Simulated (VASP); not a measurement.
**A VASP study of YSb (SCAN): structure first, properties next**

How well does SCAN reproduce what experiment finds for YSb? The cell is relaxed first, and properties follow on it. The steps: full relaxation (SCAN), second relaxation, single point with fields (SCAN), bands along the symmetry lines (SCAN), density of states (SCAN), bands along the symmetry lines (SCAN + SOC), volume scan with SCAN, fit for SCAN and electric field gradients (SCAN). The start is a cell from a database of measured crystal structures.

Calculated with VASP 6.6.1; SCAN; plane waves and PAW (Y_sv, Sb), in the first sound run; inputs show where later runs differ.

**Measured values to reproduce.**

“Magnetoresistance and Shubnikov-de Hass oscillation in YSb” (2016, arxiv:1604.05912) quotes from earlier work for YSb, rock salt (literature value): lattice constant a (cubic lattice parameter a, earlier experiment) 6.163 Å [literature value cited from earlier experiment].

This is a report of a sequence of runs, with most program output left out.

## 1. The starting structure

Before any relaxation, the start is as follows. It takes space group Fm-3m (No. 225, cubic). The conventional cell has a = 6.165 Å, b = 6.165 Å, c = 6.165 Å, α = 90.00°, β = 90.00°, γ = 90.00°. Nearest to Y lie 6 Sb at 3.08 Å. Nearest to Sb lie 6 Y at 3.08 Å. Farther neighbours are not listed.

As a file:

```
Y Sb
1.0
     0.00000    3.08225    3.08225
     3.08225    0.00000    3.08225
     3.08225    3.08225    0.00000
Y Sb
1 1
Direct
  0.50000 0.50000 0.50000
  0.00000 0.00000 0.00000
```

## 2. Full relaxation (SCAN)

Properties are meant for the cell that this level of theory prefers, so cell and atoms are relaxed first (ISIF = 3) until forces and stress are small; EDIFFG sets the threshold. SCAN adds the kinetic-energy density; it is numerically more delicate than r2SCAN.

The input, INCAR:

```
SYSTEM = YSb
PREC = Accurate
ENCUT = 400
EDIFF = 1E-06
NELM = 100
ISMEAR = 0
SIGMA = 0.05
LREAL = .FALSE.
ALGO = Normal
METAGGA = SCAN
LASPH = .TRUE.
NBANDS = 14
LORBIT = 11
LWAVE = .FALSE.
LCHARG = .FALSE.
KPAR = 2
IBRION = 2
NSW = 60
ISIF = 3
EDIFFG = -0.01
```

The input, POSCAR:

```
YSb
1.0
    0.0000000000      3.0822500000      3.0822500000
    3.0822500000      0.0000000000      3.0822500000
    3.0822500000      3.0822500000      0.0000000000
Y Sb
1 1
Direct
    0.5000000000      0.5000000000      0.5000000000
    0.0000000000      0.0000000000      0.0000000000
```

The input, KPOINTS:

```
Automatic mesh
0
Gamma
8 8 8
0 0 0
```

The projector-augmented-wave data sets are Y_sv and Sb (PBE family, release 64).

Command:

```sh
$ mpirun -np 2 vasp_std
```

Elapsed: 3.1 min, on 2 MPI ranks of AMD EPYC 7R43, shared host; peak memory 0.31 GiB; 6 min of CPU time.

The k-mesh is coarse for a metal. The PAW data sets were made with PBE, which is usual practice but a small mismatch for other functionals. The run keeps the 48 symmetry operations of its start, so it cannot find a distortion of lower symmetry.

Step by step:

```
step  energy less that of the first step (eV)  largest force (eV/Å)  pressure (GPa)  volume (Å³)
   1                                   0.0000                0.0000            0.73        58.56
   2                                  -0.0026                0.0000           -0.43        59.70
   3                                  -0.0027                0.0000           -0.21        59.48
   4                                  -0.0026                0.0000            0.00        59.27
```

```csv
"conventional cell, symmetrised",before,after,change
a (Å),6.165,6.189,+0.4 %
b (Å),6.165,6.189,+0.4 %
c (Å),6.165,6.189,+0.4 %
volume (Å³/atom),29.28,29.63,+1.2 %
```

Final coordinates:

```cif
data_structure
_symmetry_space_group_name_H-M 'P 1'
_symmetry_Int_Tables_number 1
_cell_length_a 4.3763
_cell_length_b 4.3763
_cell_length_c 4.3763
_cell_angle_alpha 60.000
_cell_angle_beta 60.000
_cell_angle_gamma 60.000
_cell_volume 59.27
loop_
_atom_site_label
_atom_site_type_symbol
_atom_site_fract_x
_atom_site_fract_y
_atom_site_fract_z
_atom_site_occupancy
Y1 Y 0.50000 0.50000 0.50000 1
Sb2 Sb 0.00000 0.00000 0.00000 1
```

Numbers from this step:

```yaml
electrons: 16
bands: 14
irreducible_k_points: 29
symmetry_operations: 48
free_energy_toten: -67.7010 eV
energy_at_zero_smearing: -67.7006 eV
fermi_energy: 5.055 eV
pressure: -0.004507 GPa
metallic: yes
scf_cycles_over_all_ionic_steps: 56
```

It ends with forces that vanish by symmetry and a pressure of 0.00 GPa. The volume lies +1.2 % from that of the database's start.

## 3. Second relaxation

A relaxation keeps the plane waves of the cell it began with, so it is repeated from the new cell, on a basis made for it.

INCAR is that of step 2.

The input, POSCAR:

```
YSb
1.0
    0.0000000000      3.0945336154      3.0945336154
    3.0945336154      0.0000000000      3.0945336154
    3.0945336154      3.0945336154      0.0000000000
Y Sb
1 1
Direct
    0.5000000000      0.5000000000      0.5000000000
    0.0000000000      0.0000000000      0.0000000000
```

KPOINTS is that of step 2.

Command:

```sh
$ mpirun -np 2 vasp_std
```

It took 74 s on 2 MPI ranks; peak memory 0.3 GiB; 2.4 min of CPU time.

Little changed from the start: no atom moved by 0.005 Å and no cell edge by 0.1 %.

This step gave:

- free energy (TOTEN): -67.7013 eV
- energy at zero smearing: -67.7010 eV
- pressure: -0.03537 GPa
- SCF cycles over all ionic steps: 19

It ends with forces that vanish by symmetry and a pressure of -0.04 GPa. The volume moved by under 0.01 %: the run met its threshold at the first step.

## 4. Single point with fields (SCAN)

The relaxed cell gets a fresh self-consistent run, on a basis set for its own volume, to fix the density and to check the remaining stress.

Changes to INCAR since step 3:

```diff
@@ -14,7 +14,5 @@
 LWAVE = .FALSE.
-LCHARG = .FALSE.
-KPAR = 2
-IBRION = 2
-NSW = 60
-ISIF = 3
-EDIFFG = -0.01
+LCHARG = .TRUE.
+ISIF = 2
+LELF = .TRUE.
+LVHAR = .TRUE.
```

POSCAR is that of step 3.

KPOINTS is that of step 3.

Command:

```sh
$ mpirun -np 2 vasp_std
```

It took 70 s on 2 MPI ranks; peak memory 0.26 GiB; 2.2 min of CPU time.

This step gave:

```yaml
electronic_steps: 19
```

Valence electrons inside each PAW sphere by angular momentum. Sphere charges, by row:

```csv
atom,s (e),p (e),d (e),f (e),tot (e)
Y1,2.161,6.316,0.893,0.028,9.399
Sb2,1.098,1.471,0.012,0,2.582
```

ELF in the ac plane of the conventional cell at fractional y = 0.000, with atoms of Y and Sb within 0.2 Å of it. It is the smooth field of the valence electrons, not physical close to the nuclei.

Ten even steps from '0' (0.08) to '9' (0.83), each cell a mean:
```
57995268777428986
89994037875127998
99973003541016899
88742112221113678
22112467887531122
42003799999851014
87305999889971157
78625997568982477
78725997458982587
88515998779972378
75104899999961036
21003689999741002
54422345555322345
99862001220014799
99984015763017999
78994158887228997
47995278778428985
```
Columns run along a (6.2 Å), rows up along c (6.2 Å), edges of the conventional cell, whose origin can differ from the input's. Atoms in or near the plane, at fractional coordinates: Y at (0.50, 0.00), Y at (0.00, 0.50), Sb at (0.00, 0.00), Sb at (0.50, 0.50).

Valence density in the ac plane of the conventional cell at fractional y = 0.000, with atoms of Y and Sb within 0.2 Å of it. It is the smooth field of the valence electrons, not physical close to the nuclei.

Values in e/Å³, 9 rows by 16 columns, each cell a mean:
```
 0.1  0.3  0.4  0.3  0.2  0.4  1.4  2.9  3.3  2.1  0.7  0.2  0.2  0.3  0.4  0.1
 0.3  0.3  0.2  0.1  0.1  0.1  0.2  0.4  0.5  0.3  0.1  0.1  0.1  0.2  0.3  0.3
 0.3  0.2  0.1  0.1  0.1  0.1  0.2  0.3  0.3  0.2  0.2  0.1  0.1  0.1  0.2  0.3
 2.4  1.5  0.5  0.2  0.2  0.3  0.4  0.3  0.2  0.3  0.3  0.2  0.1  0.3  1.0  2.1
 4.3  2.9  1.0  0.2  0.2  0.4  0.3 -0.1 -0.2  0.2  0.4  0.3  0.2  0.5  2.0  3.9
 1.6  0.9  0.3  0.1  0.2  0.3  0.3  0.3  0.3  0.4  0.3  0.2  0.1  0.2  0.6  1.4
 0.2  0.2  0.1  0.1  0.1  0.1  0.2  0.2  0.3  0.2  0.1  0.1  0.1  0.1  0.2  0.2
 0.4  0.3  0.3  0.2  0.1  0.1  0.4  0.8  0.9  0.5  0.2  0.1  0.1  0.2  0.3  0.4
-0.1  0.2  0.4  0.3  0.2  0.5  1.7  3.5  3.9  2.6  0.8  0.2  0.2  0.4  0.3  0.0
```
Columns run along a (6.2 Å), rows up along c (6.2 Å), edges of the conventional cell, whose origin can differ from the input's. Atoms in or near the plane, at fractional coordinates: Y at (0.50, 0.00), Y at (0.00, 0.50), Sb at (0.00, 0.00), Sb at (0.50, 0.50).

Electrostatic potential energy in the ac plane of the conventional cell at fractional y = 0.000, with atoms of Y and Sb within 0.2 Å of it. With pseudopotentials it is smooth inside the atoms' cores, unlike the true potential.

Ten even steps from '_' (-84 eV) to '@' (2 eV), each cell a mean:
```
__..++@@@@%%####****##%%@@@@##--__
::==%%@@@@@@%%######%%%%@@@@@@**--
##%%@@@@@@@@@@%%%%%%%%@@@@@@@@@@##
@@@@@@@@@@@@@@@@@@@@@@@@@@@@@@@@@@
@@@@@@@@@@@@@@@@@@@@@@@@@@@@@@@@@@
%%%%@@@@@@@@@@%%##%%@@@@@@@@@@%%%%
####%%@@@@@@%%==::--**@@@@@@%%%%##
**##%%%%@@@@++..____--%%@@@@%%##**
**####%%@@%%++______::##@@@@%%##**
####%%@@@@@@**::__..==%%@@@@%%####
##%%%%@@@@@@%%**++++%%@@@@@@@@%%##
%%@@@@@@@@@@@@@@%%@@@@@@@@@@@@@@%%
@@@@@@@@@@@@@@@@@@@@@@@@@@@@@@@@@@
@@@@@@@@@@@@@@@@%%%%@@@@@@@@@@@@@@
++##@@@@@@@@%%%%##%%%%@@@@@@@@%%++
__::##@@@@@@%%########%%@@@@%%==..
____++@@@@%%####****##%%@@@@##::__
```
Columns run along a (6.2 Å; values clipped at the 3rd and 97th percentile), rows up along c (6.2 Å), edges of the conventional cell, whose origin can differ from the input's. Atoms in or near the plane, at fractional coordinates: Y at (0.50, 0.00), Y at (0.00, 0.50), Sb at (0.00, 0.00), Sb at (0.50, 0.50).

In this run the pressure is -0.04 GPa, small enough to go on.

## 5. Bands along the symmetry lines (SCAN)

The mesh alone shows little of the dispersion and can miss band extrema, so KPOINTS_OPT adds a path through the symmetry points after the self-consistent cycle.

The input, INCAR:

```
SYSTEM = YSb
PREC = Accurate
ENCUT = 400
EDIFF = 1E-06
NELM = 100
ISMEAR = 0
SIGMA = 0.05
LREAL = .FALSE.
ALGO = Normal
METAGGA = SCAN
LASPH = .TRUE.
NBANDS = 20
LORBIT = 11
LWAVE = .FALSE.
LCHARG = .FALSE.
KPAR = 2
```

POSCAR is that of step 4.

KPOINTS is that of step 4.

The input, KPOINTS_OPT:

```
Line mode
16
Line-mode
Reciprocal
  0.00000000   0.00000000   0.00000000 GAMMA
  0.50000000   0.00000000   0.50000000 X

  0.50000000   0.00000000   0.50000000 X
  0.50000000   0.25000000   0.75000000 W

  0.50000000   0.25000000   0.75000000 W
  0.37500000   0.37500000   0.75000000 K

  0.37500000   0.37500000   0.75000000 K
  0.00000000   0.00000000   0.00000000 GAMMA

  0.00000000   0.00000000   0.00000000 GAMMA
  0.50000000   0.50000000   0.50000000 L

  0.50000000   0.50000000   0.50000000 L
  0.62500000   0.25000000   0.62500000 U

  0.62500000   0.25000000   0.62500000 U
  0.50000000   0.25000000   0.75000000 W

  0.50000000   0.25000000   0.75000000 W
  0.50000000   0.50000000   0.50000000 L

  0.50000000   0.50000000   0.50000000 L
  0.37500000   0.37500000   0.75000000 K

  0.62500000   0.25000000   0.62500000 U
  0.50000000   0.00000000   0.50000000 X
```

Command:

```sh
$ mpirun -np 2 vasp_std
```

Wall time 4.5 min (2 MPI ranks); peak memory 0.29 GiB; 8.7 min of CPU time.

Spin-orbit coupling is off here; with elements this heavy it splits and shifts levels by tenths of an eV or more.

This step gave:

| Quantity | Value |
| --- | --- |
| electronic steps | 18 |
| bands | 20 |
| pressure | -0.03548 GPa |

Electronic bands along the path, in eV, zero at the Fermi level; # counts the bands kept:

```csv
point,#1,#2,#3,#4,#5,#6,#7,#8
Γ,-10.23,0.73,0.73,0.73,1.34,1.34,1.34,1.87
0.53 of the way,-9.45,-2.76,-0.61,-0.61,0.33,2.31,3.71,3.71
X,-9.02,-3.04,-0.81,-0.81,-0.25,2.74,3.28,3.96
0.47 of the way,-8.93,-2.93,-1.68,-1.59,0.92,2.98,3.73,3.96
W,-8.80,-2.51,-2.51,-2.30,2.62,2.62,3.06,3.97
0.47 of the way,-8.82,-2.71,-2.63,-1.81,1.82,3.21,3.35,3.97
K,-8.83,-2.79,-2.73,-1.40,1.30,3.51,3.82,3.95
0.47 of the way,-9.28,-2.95,-1.53,-1.50,2.13,2.83,3.15,3.38
Γ,-10.23,0.73,0.73,0.73,1.34,1.34,1.34,1.87
0.53 of the way,-9.53,-2.56,-1.16,-1.16,2.18,2.20,2.20,4.81
L,-8.72,-4.30,-1.84,-1.84,3.25,3.25,3.55,3.68
0.53 of the way,-8.76,-3.79,-2.20,-1.69,2.38,3.26,3.33,4.76
U,-8.83,-2.79,-2.73,-1.40,1.30,3.51,3.82,3.95
0.53 of the way,-8.82,-2.71,-2.63,-1.81,1.82,3.21,3.35,3.97
W,-8.80,-2.51,-2.51,-2.30,2.62,2.62,3.06,3.97
0.47 of the way,-8.76,-3.63,-2.24,-1.75,2.61,2.68,3.56,4.74
L,-8.72,-4.30,-1.84,-1.84,3.25,3.25,3.55,3.68
0.47 of the way,-8.75,-3.90,-2.12,-1.73,2.53,3.25,3.31,4.74
K,-8.83,-2.79,-2.73,-1.40,1.30,3.51,3.82,3.95
jump to U,-8.83,-2.79,-2.73,-1.40,1.30,3.51,3.82,3.95
0.53 of the way,-8.97,-2.98,-1.61,-1.00,0.38,3.11,3.57,3.86
X,-9.02,-3.04,-0.81,-0.81,-0.25,2.74,3.28,3.96
```

Of the projections kept (Y, Sb), the largest for each band there; the rest of the weight can lie on other orbitals:

```
point       #1       #2       #3       #4      #5      #6      #7      #8
    Γ  Sb 0.89  Sb 0.79  Sb 0.79  Sb 0.79  Y 0.96  Y 0.96  Y 0.96  Y 0.94
    X  Sb 0.88  Sb 0.52  Sb 0.64  Sb 0.64  Y 0.94  Y 0.95  Y 0.88  Y 1.00
    W  Sb 0.88   Y 0.50   Y 0.50  Sb 0.54  Y 0.86  Y 0.86  Y 0.93  Y 1.00
    K  Sb 0.88  Sb 0.51  Sb 0.52  Sb 0.53  Y 0.87  Y 1.00  Y 0.90  Y 0.95
    Γ  Sb 0.89  Sb 0.79  Sb 0.79  Sb 0.79  Y 0.96  Y 0.96  Y 0.96  Y 0.94
    L  Sb 0.88  Sb 0.54   Y 0.53   Y 0.53  Y 0.99  Y 0.99  Y 0.95  Y 0.63
```

There is no gap at this level.

## 6. Density of states (SCAN)

Here the states are counted by energy and projected on the atoms. The mesh is finer than in the run before.

Changes to INCAR since step 5:

```diff
@@ -5,3 +5,3 @@
 NELM = 100
-ISMEAR = 0
+ISMEAR = -5
 SIGMA = 0.05
@@ -16 +16,2 @@
 KPAR = 2
+NEDOS = 2001
```

POSCAR is that of step 5.

The input, KPOINTS:

```
Automatic mesh
0
Gamma
11 11 11
0 0 0
```

Command:

```sh
$ mpirun -np 2 vasp_std
```

The job ended after 2.6 min (2 MPI ranks; peak memory 0.33 GiB; 5 min of CPU time).

With tetrahedra the forces and stress of a metal are not exact derivatives of the energy.

Numbers from this step:

```
irreducible k points   : 56
free energy (TOTEN)    : -67.7011 eV
Fermi energy           : 5.206 eV
pressure               : 0.05978 GPa
DOS at the Fermi level : 0.1987 states/eV/cell
```

The density of states has structure finer than the step of the table below, so its rows give means over 0.5 eV, whole bins alone (the curve runs from -12.0 to 1.71 eV). Peaks (eV: height): total -8.94: 6.24, -3.28: 2.51, -1.91: 5.12; Sb p -3.28: 0.556, -1.91: 1.34; Y d -8.94: 0.180, -1.91: 1.12; Y p -8.94: 0.259, -3.18: 0.257, -2.30: 0.189, -1.81: 0.209; Y s -9.14: 0.0275, -3.57: 0.133.

States under -12.0 eV and over 1.7 eV are left out. The density of states by energy, zero at the Fermi level; means over each step; values in states/eV/cell:

| energy (eV) | total | Sb p | Y d | Y p | Y s | Sb s |
| --- | --- | --- | --- | --- | --- | --- |
| -11.0 | 0 | 0 | 0 | 0 | 0 | 0 |
| -10.5 | 0.0221 | 1.8e-5 | 0 | 1.3e-4 | 0.00117 | 0.0100 |
| -10.0 | 0.324 | 7.0e-4 | 5.5e-4 | 0.00595 | 0.0139 | 0.152 |
| -9.5 | 0.885 | 0.00195 | 0.0104 | 0.0287 | 0.0217 | 0.448 |
| -9.0 | 2.77 | 0.00156 | 0.0826 | 0.0999 | 0.0146 | 1.50 |
| -8.5 | 3.8e-4 | 0 | 0 | 0 | 0 | 0 |
| -8.0 | 0 | 0 | 0 | 0 | 0 | 0 |
| -7.5 | 0 | 0 | 0 | 0 | 0 | 0 |
| -7.0 | 0 | 0 | 0 | 0 | 0 | 0 |
| -6.5 | 0 | 0 | 0 | 0 | 0 | 0 |
| -6.0 | 0 | 0 | 0 | 0 | 0 | 0 |
| -5.5 | 0 | 0 | 0 | 0 | 0 | 0 |
| -5.0 | 0 | 0 | 0 | 0 | 0 | 0 |
| -4.5 | 0.0536 | 0.0105 | 0.00318 | 5.1e-4 | 0.00551 | 2.7e-4 |
| -4.0 | 0.608 | 0.123 | 0.0386 | 0.0139 | 0.0559 | 0.00555 |
| -3.5 | 1.71 | 0.365 | 0.121 | 0.0925 | 0.114 | 0.0220 |
| -3.0 | 1.18 | 0.263 | 0.0827 | 0.106 | 0.0492 | 0.0179 |
| -2.5 | 1.42 | 0.329 | 0.155 | 0.152 | 0.0178 | 0.00909 |
| -2.0 | 3.22 | 0.823 | 0.621 | 0.179 | 0.0237 | 0.00609 |
| -1.5 | 2.39 | 0.640 | 0.427 | 0.155 | 0.0133 | 0.00446 |
| -1.0 | 1.01 | 0.282 | 0.161 | 0.0758 | 0.00348 | 0.00221 |
| -0.5 | 0.307 | 0.0857 | 0.0558 | 0.0174 | 6.7e-4 | 7.6e-4 |
| 0.0 | 0.201 | 0.0327 | 0.0572 | 0.00700 | 5.8e-4 | 2.1e-4 |
| 0.5 | 0.352 | 0.0232 | 0.136 | 0.00693 | 0.00260 | 5.4e-4 |
| 1.0 | 0.684 | 0.0349 | 0.301 | 0.00854 | 0.00745 | 0.00186 |

The finer mesh and the other smearing move the Fermi level by +0.15 eV from the 8×8×8 run, one measure of the sampling error in the zero of the bands above. Of the states within 0.3 eV of the Fermi level, the largest shares in the PAW spheres are Y d 28 % and Sb p 16 %. The rest lies in smaller channels or between the spheres.

## 7. Bands along the symmetry lines (SCAN + SOC)

This step: SCAN, spin-orbit coupling; plane waves and PAW (Y_sv, Sb) (VASP 6.6.1).

Levels along the symmetry lines show where the bands peak and cross; KPOINTS_OPT computes them in the converged potential. Spin-orbit coupling needs spinors and the noncollinear program, where each band holds one electron.

The input, INCAR:

```
SYSTEM = YSb
PREC = Accurate
ENCUT = 400
EDIFF = 1E-06
NELM = 100
ISMEAR = 0
SIGMA = 0.05
LREAL = .FALSE.
ALGO = Normal
METAGGA = SCAN
LASPH = .TRUE.
LNONCOLLINEAR = .TRUE.
MAGMOM = 0 0 0 0 0 0
NBANDS = 28
GGA_COMPAT = .FALSE.
LSORBIT = .TRUE.
LMAXMIX = 4
LORBIT = 11
LWAVE = .FALSE.
LCHARG = .FALSE.
KPAR = 2
```

POSCAR is that of step 6.

The input, KPOINTS:

```
Automatic mesh
0
Gamma
6 6 6
0 0 0
```

KPOINTS_OPT is that of step 5.

Command:

```sh
$ mpirun -np 2 vasp_ncl
```

Elapsed: 14 min, on 2 MPI ranks; peak memory 0.59 GiB.

This step gave:

- bands: 28
- irreducible k points: 16
- free energy (TOTEN): -67.8061 eV
- energy at zero smearing: -67.8059 eV
- Fermi energy: 5.058 eV
- pressure: 0.05705 GPa

On-site spin-orbit energy by atom:

| atom | on-site spin-orbit energy (eV) |
| --- | --- |
| Y1 | -0.097 |
| Sb2 | -0.120 |

The electronic bands at the labelled points (eV, zero at the Fermi level; # counts the bands kept):

| point | #3 | #4 | #5 | #6 | #7 | #8 | #9 | #10 |
| --- | --- | --- | --- | --- | --- | --- | --- | --- |
| Γ | 0.21 | 0.21 | 0.99 | 0.99 | 1.00 | 1.00 | 1.32 | 1.32 |
| 0.53 of the way | -2.79 | -2.79 | -0.79 | -0.79 | -0.42 | -0.42 | 0.32 | 0.32 |
| X | -3.05 | -3.05 | -1.03 | -1.03 | -0.60 | -0.60 | -0.25 | -0.25 |
| 0.47 of the way | -2.95 | -2.95 | -1.79 | -1.79 | -1.48 | -1.48 | 0.93 | 0.93 |
| W | -2.68 | -2.68 | -2.42 | -2.42 | -2.22 | -2.22 | 2.57 | 2.57 |
| 0.47 of the way | -2.81 | -2.81 | -2.57 | -2.57 | -1.79 | -1.79 | 1.82 | 1.82 |
| K | -2.89 | -2.89 | -2.67 | -2.67 | -1.39 | -1.39 | 1.29 | 1.29 |
| 0.47 of the way | -2.98 | -2.98 | -1.63 | -1.63 | -1.39 | -1.39 | 2.12 | 2.12 |
| Γ | 0.21 | 0.21 | 0.99 | 0.99 | 1.00 | 1.00 | 1.32 | 1.32 |
| 0.53 of the way | -2.60 | -2.60 | -1.29 | -1.29 | -1.02 | -1.02 | 2.15 | 2.15 |
| L | -4.31 | -4.31 | -1.97 | -1.97 | -1.71 | -1.71 | 3.23 | 3.23 |
| 0.53 of the way | -3.81 | -3.81 | -2.23 | -2.23 | -1.67 | -1.67 | 2.37 | 2.37 |
| U | -2.89 | -2.89 | -2.67 | -2.67 | -1.39 | -1.39 | 1.29 | 1.29 |
| 0.53 of the way | -2.81 | -2.81 | -2.57 | -2.57 | -1.79 | -1.79 | 1.82 | 1.82 |
| W | -2.68 | -2.68 | -2.42 | -2.42 | -2.22 | -2.22 | 2.57 | 2.57 |
| 0.47 of the way | -3.66 | -3.66 | -2.26 | -2.26 | -1.72 | -1.72 | 2.60 | 2.60 |
| L | -4.31 | -4.31 | -1.97 | -1.97 | -1.71 | -1.71 | 3.23 | 3.23 |
| 0.47 of the way | -3.92 | -3.92 | -2.16 | -2.16 | -1.69 | -1.69 | 2.53 | 2.53 |
| K | -2.89 | -2.89 | -2.67 | -2.67 | -1.39 | -1.39 | 1.29 | 1.29 |
| jump to U | -2.89 | -2.89 | -2.67 | -2.67 | -1.39 | -1.39 | 1.29 | 1.29 |
| 0.53 of the way | -3.00 | -3.00 | -1.65 | -1.65 | -0.96 | -0.96 | 0.38 | 0.38 |
| X | -3.05 | -3.05 | -1.03 | -1.03 | -0.60 | -0.60 | -0.25 | -0.25 |

Of the projections kept (Y, Sb), the largest for each band there; the rest of the weight can lie on other orbitals:

```csv
point,#3,#4,#5,#6,#7,#8,#9,#10
Γ,Sb 0.80,Sb 0.80,Sb 0.79,Sb 0.79,Sb 0.79,Sb 0.79,Y 0.95,Y 0.95
X,Sb 0.53,Sb 0.53,Sb 0.64,Sb 0.64,Sb 0.64,Sb 0.64,Y 0.94,Y 0.94
W,Sb 0.55,Sb 0.55,Y 0.52,Y 0.52,Sb 0.52,Sb 0.52,Y 0.86,Y 0.86
K,Sb 0.54,Sb 0.54,Y 0.51,Y 0.51,Sb 0.53,Sb 0.53,Y 0.87,Y 0.87
Γ,Sb 0.80,Sb 0.80,Sb 0.79,Sb 0.79,Sb 0.79,Sb 0.79,Y 0.95,Y 0.95
L,Sb 0.54,Sb 0.54,Y 0.51,Y 0.51,Y 0.55,Y 0.55,Y 0.99,Y 0.99
```

There is no gap at this level.

Of the bands kept, 8 cross the Fermi level on this path (spinor bands, one electron each).

## 8. Volume scan with SCAN, volume scale 0.94

This step: SCAN; plane waves and PAW (Y_sv, Sb) (VASP 6.6.1).

An equation of state needs energies on both sides of the minimum, all on one mesh and cutoff.

The input, INCAR:

```
SYSTEM = YSb
PREC = Accurate
ENCUT = 400
EDIFF = 1E-06
NELM = 100
ISMEAR = 0
SIGMA = 0.05
LREAL = .FALSE.
ALGO = Normal
METAGGA = SCAN
LASPH = .TRUE.
NBANDS = 14
LORBIT = 11
LWAVE = .FALSE.
LCHARG = .FALSE.
KPAR = 2
ISIF = 2
```

The input, POSCAR:

```
YSb
1.0
    0.0000000000      3.0313621426      3.0313621426
    3.0313621426      0.0000000000      3.0313621426
    3.0313621426      3.0313621426      0.0000000000
Y Sb
1 1
Direct
    0.5000000000      0.5000000000      0.5000000000
    0.0000000000      0.0000000000      0.0000000000
```

The input, KPOINTS:

```
Automatic mesh
0
Gamma
8 8 8
0 0 0
```

Command:

```sh
$ mpirun -np 2 vasp_std
```

The job ended after 53 s (2 MPI ranks; peak memory 0.29 GiB).

The scan keeps the cell's shape and the fractional positions fixed.

This step gave:

```
bands                   : 14
irreducible k points    : 29
free energy (TOTEN)     : -67.6504 eV
energy at zero smearing : -67.6501 eV
Fermi energy            : 5.587 eV
pressure                : 4.248 GPa
```

The pressure here is 4.25 GPa.

(Part 1 of 2 ends here.)

[Lines on the potential files, build, host, timing and source positions are cut from VASP's logs without a mark.]

[Logs are printed without paths, hosts, clocks, repeated set-up lines and the standing remarks that a program may print on its own settings, such as how far it seeks lower states.]

[Hosts, paths, dates, database ids (printed as entryN), source tags and the programs' standing remarks are cut or masked in the printed files.]

[A measured line is paired with the nearest computed mode of its activity, which favours agreement.]

[In band tables of VASP the shares of atoms and orbitals are scaled to a sum of 1 inside the atoms' spheres.]
